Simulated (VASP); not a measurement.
# AsP (R3m) in VASP: single point with PBEsol

Aim: the single point of AsP with PBEsol.

All numbers are computed with VASP 6.6.1; they aren't measurements. Logs are shortened: lines on timing, memory, paths and dates and some standing lists are left out, and cuts for length are marked.

## 1. Starting point

It takes space group R3m (No. 160, trigonal). Conventional cell: a = 3.685 Å, b = 3.685 Å, c = 9.979 Å, α = 90.00°, β = 90.00°, γ = 120.00°. P (site symmetry 3m) has 3 As at 2.45 Å as nearest neighbours. As (site symmetry 3m) is surrounded by 3 P at 2.45 Å.

The cell comes from a database or a generator and needn't be the stable form of this composition.

## 2. Single point, PBEsol

The input, INCAR:

```
SYSTEM = AsP
ALGO     = Normal         ! electronic algorithm
EDIFF    = 1E-7           ! SCF threshold, eV
ENCUT    = 520            ! plane-wave cutoff, eV
GGA      = PS             ! functional
ISIF     = 2              ! what is computed and relaxed
ISMEAR   = 0              ! smearing method
LASPH    = .True.         ! aspherical terms in the spheres
LCHARG   = .True.         ! write CHGCAR
LELF     = .True.         ! ELF
LREAL    = .False.        ! projectors in reciprocal space
LVHAR    = .True.       
LWAVE    = .False.        ! write WAVECAR
NBANDS   = 12             ! bands
NELM     = 80             ! most SCF steps
PREC     = Accurate       ! precision mode
SIGMA    = 0.01           ! smearing width, eV
```

The input, KPOINTS:

```
k-points
0
Gamma
  5 5 5
  0 0 0
```

The input, POSCAR:

```
AsP
1.0
    1.8426320000      1.0638440000      3.3262750000
   -1.8426320000      1.0638440000      3.3262750000
    0.0000000000     -2.1276880000      3.3262750000
P As
1 1
Direct
    0.7725230000      0.7725230000      0.7725230000
    0.2274770000      0.2274770000      0.2274770000
```

Potentials or basis: VASP PAW PBE potentials, release 64 (P, As).

Started as:

```console
$ cat potpaw_PBE.64/P/POTCAR potpaw_PBE.64/As/POTCAR > POTCAR
$ mpirun -np 1 vasp_std > vasp.out
```

OUTCAR:

```text
SYSTEM = AsP
   EDIFF = 1E-7
   ENCUT = 520
   GGA = PS
   ISIF = 2
   ISMEAR = 0
   LASPH = .True.
   LREAL = .False.
   NELM = 80
   PREC = Accurate

 ion  position               nearest neighbor table
   1  0.773  0.773  0.773-   2 2.45   2 2.45   2 2.45
   2  0.227  0.227  0.227-   1 2.45   1 2.45   1 2.45

  LATTYP: Found a trigonal (rhomboedric) cell.
 ALAT       =     3.9485645644
 COS(alpha) =     0.5644593185

  Lattice vectors:

 A1 = (   1.8426320000,   1.0638440000,   3.3262750000)
 A2 = (  -1.8426320000,   1.0638440000,   3.3262750000)
 A3 = (   0.0000000000,  -2.1276880000,   3.3262750000)

Analysis of symmetry for initial positions (statically):
=====================================================================
 Subroutine PRICEL returns:
 Original cell was already a primitive cell.

 Routine SETGRP: Setting up the symmetry group for a
 trigonal (rhombohedral) supercell.

 Subroutine GETGRP returns: Found  6 space group operations
 (whereof  6 operations were pure point group operations)
 out of a pool of 12 trial point group operations.

The static configuration has the point symmetry C_3v.

Analysis of symmetry for dynamics (positions and initial velocities):
=====================================================================
 Subroutine PRICEL returns:
 Original cell was already a primitive cell.

 Routine SETGRP: Setting up the symmetry group for a
 trigonal (rhombohedral) supercell.

 Subroutine GETGRP returns: Found  6 space group operations
 (whereof  6 operations were pure point group operations)
 out of a pool of 12 trial point group operations.

The dynamic configuration has the point symmetry C_3v.

 Subroutine INISYM returns: Found  6 space group operations
 (whereof  6 operations are pure point group operations),
 and found     1 'primitive' translations

----------------------------------------------------------------------------------------

                                     Primitive cell

  volume of cell :      39.1224

  direct lattice vectors                    reciprocal lattice vectors
     1.842632000  1.063844000  3.326275000     0.271350981  0.156664574  0.100212199
    -1.842632000  1.063844000  3.326275000    -0.271350981  0.156664574  0.100212199
     0.000000000 -2.127688000  3.326275000     0.000000000 -0.313329147  0.100212199

  length of vectors
     3.948564564  3.948564564  3.948564499     0.328964479  0.328964479  0.328964496

  position of ions in fractional coordinates (direct lattice)
     0.772523000  0.772523000  0.772523000
     0.227477000  0.227477000  0.227477000

  ion indices of the primitive-cell ions
   primitive index   ion index
                 1           1
                 2           2
[... 81 lines left out ...]
   ISMEAR =     0;   SIGMA  =   0.01  broadening in eV -4-tet -1-fermi 0-gaus
   EFERMI_NEDOS =   21; number of points for ismear=-14 and -15
   IALGO  =     38    algorithm
   IMIX   =      4    mixing-type and parameters
     AMIX     =   0.40;   BMIX     =  1.00
     AMIX_MAG =   1.60;   BMIX_MAG =  1.00
  volume/ion in A,a.u.               =      19.56       132.01
  Fermi-wavevector in a.u.,A,eV,Ry     =   1.038962  1.963353 14.686690  1.079441
  Thomas-Fermi vector in A             =   2.173470
   LORBIT       =      0    0 simple, 1 ext, 2 COOP (PROOUT), +10 PAW based schemes
   GGA     = PS    functional components
   LHFCALC =     F    Hartree Fock is set to
   AEXX    =    0.0000 exact exchange contribution
   IVDW    =     0    specifies the selected vdW correction
   LEPSILON=     F    determine dielectric tensor
   LRPA    =     F    only Hartree local field effects (RPA)
 non-spin polarized calculation
 Gauss-broadening in eV      SIGMA  =   0.01
  energy-cutoff  :      520.00
  volume of cell :       39.12
 maximum number of plane-waves:      1062
 NGX is ok and might be reduce to    30
   NGX = 15   NGY = 15   NGZ = 15

 number of electron      10.0000000 magnetization

 number of electron       9.9999999 magnetization

 Free energy of the ion-electron system (eV)
  ---------------------------------------------------
  ext. energy  EPLUGINS =         0.00000000
  ---------------------------------------------------
  free energy    TOTEN  =       -10.82919752 eV

  energy without entropy =      -10.82919752  energy(sigma->0) =      -10.82919752

 E-fermi :   6.3375     XC(G=0): -10.3039

 val. band max:        6.2817390788   @ k =   0.4000   0.2000   0.2000
 cond. band min:       6.6031930872   @ k =   0.4000   0.0000   0.0000
 fundamental gap:      0.3214540084
 Fermi energy:         6.3375176243

 k-point     1 :       0.0000    0.0000    0.0000
  band No.  band energies     occupation
      1      -8.8605      2.00000
      2       1.4529      2.00000
      3       3.8433      2.00000
      4       4.0519      2.00000
      5       4.0519      2.00000
      6       8.0059      0.00000
      7       9.2302      0.00000
      8       9.2302      0.00000
      9      12.6163      0.00000
     10      12.6163      0.00000
     11      13.4047      0.00000
     12      14.3766      0.00000
[... 256 lines left out ...]
 k-point    19 :      -0.4000    0.4000    0.4000
  band No.  band energies     occupation
      1      -6.8196      2.00000
      2      -3.4222      2.00000
      3       1.1622      2.00000
      4       3.3245      2.00000
      5       4.9191      2.00000
      6       8.0650      0.00000
      7       8.4968      0.00000
      8      10.7426      0.00000
      9      13.4977      0.00000
     10      15.2982      0.00000
     11      15.5119      0.00000
     12      18.4796      0.00000

------------------------ aborting loop because EDIFF is reached ----------------------------------------

  FORCE on cell =-STRESS in cart. coord.  units (eV):
  Direction    XX          YY          ZZ          XY          YZ          ZX
  --------------------------------------------------------------------------------------
  -------------------------------------------------------------------------------------
  Total       -0.7824967     -0.7824966     -1.0065238     -0.0000000     -0.0000000      0.0000000
  in kB      -32.0455063    -32.0455014    -41.2200669     -0.0000000     -0.0000000      0.0000000
  external PRESSURE =     -35.1036915 kB  Pullay stress =       0.0000000 kB

 VOLUME and BASIS-vectors are now :
 -----------------------------------------------------------------------------
  energy-cutoff  :      520.00
  volume of cell :       39.12
      direct lattice vectors                 reciprocal lattice vectors
     1.842632000  1.063844000  3.326275000     0.271350981  0.156664574  0.100212199
    -1.842632000  1.063844000  3.326275000    -0.271350981  0.156664574  0.100212199
     0.000000000 -2.127688000  3.326275000     0.000000000 -0.313329147  0.100212199

 POSITION                                       TOTAL-FORCE (eV/Angst)
 -----------------------------------------------------------------------------------
      0.00000      0.00000      7.70887         0.000000      0.000000      0.216704
      0.00000      0.00000      2.26995         0.000000     -0.000000     -0.216704
 -----------------------------------------------------------------------------------
    total drift:                                0.000000     -0.000000      0.000137

  FREE ENERGIE OF THE ION-ELECTRON SYSTEM (eV)
  ---------------------------------------------------
  free  energy   TOTEN  =       -10.8291975218 eV

  energy  without entropy=      -10.8291975218  energy(sigma->0) =      -10.82919752
```

OSZICAR:

```text
N       E                     dE             d eps       ncg     rms          rms(c)
DAV:   1     0.245497750584E+02    0.24550E+02   -0.43062E+03   456   0.706E+02
DAV:   2    -0.945530557774E+01   -0.34005E+02   -0.32675E+02   628   0.111E+02
DAV:   3    -0.108694580414E+02   -0.14142E+01   -0.14086E+01   576   0.227E+01
DAV:   4    -0.108781918323E+02   -0.87338E-02   -0.87313E-02   520   0.202E+00
DAV:   5    -0.108782425710E+02   -0.50739E-04   -0.50737E-04   588   0.162E-01    0.453E+00
DAV:   6    -0.108405421787E+02    0.37700E-01   -0.79655E-02   528   0.104E+00    0.272E+00
DAV:   7    -0.108297458925E+02    0.10796E-01   -0.17210E-02   556   0.720E-01    0.554E-01
DAV:   8    -0.108291717403E+02    0.57415E-03   -0.17674E-03   544   0.211E-01    0.657E-02
DAV:   9    -0.108291927243E+02   -0.20984E-04   -0.13614E-04   568   0.749E-02    0.418E-02
DAV:  10    -0.108291964305E+02   -0.37061E-05   -0.11367E-05   576   0.187E-02    0.126E-02
DAV:  11    -0.108291975287E+02   -0.10982E-05   -0.35864E-06   540   0.971E-03    0.396E-03
DAV:  12    -0.108291975218E+02    0.69172E-08   -0.42996E-07   548   0.339E-03
   1 F= -.10829198E+02 E0= -.10829198E+02  d E =-.833098E-17
```

It took 10 s on 1 thread of Intel Xeon Platinum 8488C (Sapphire Rapids), shared host; peak memory 0.16 GiB.

What came out:

* Free energy: -10.8292 eV
* Pressure: -3.5 GPa
* Largest force: 0.217 eV/Å
* Band gap on the k mesh: 0.32 eV, indirect (least direct gap 0.88 eV)

Forces on the atoms (eV/Å):
```
P    0.000  0.000  0.217
As   0.000  0.000 -0.217
```

Caveat: the PAW data sets were made with another functional, which shifts forces and pressure a little; an odd mesh through Γ misses points on the zone boundary, where band edges often lie.
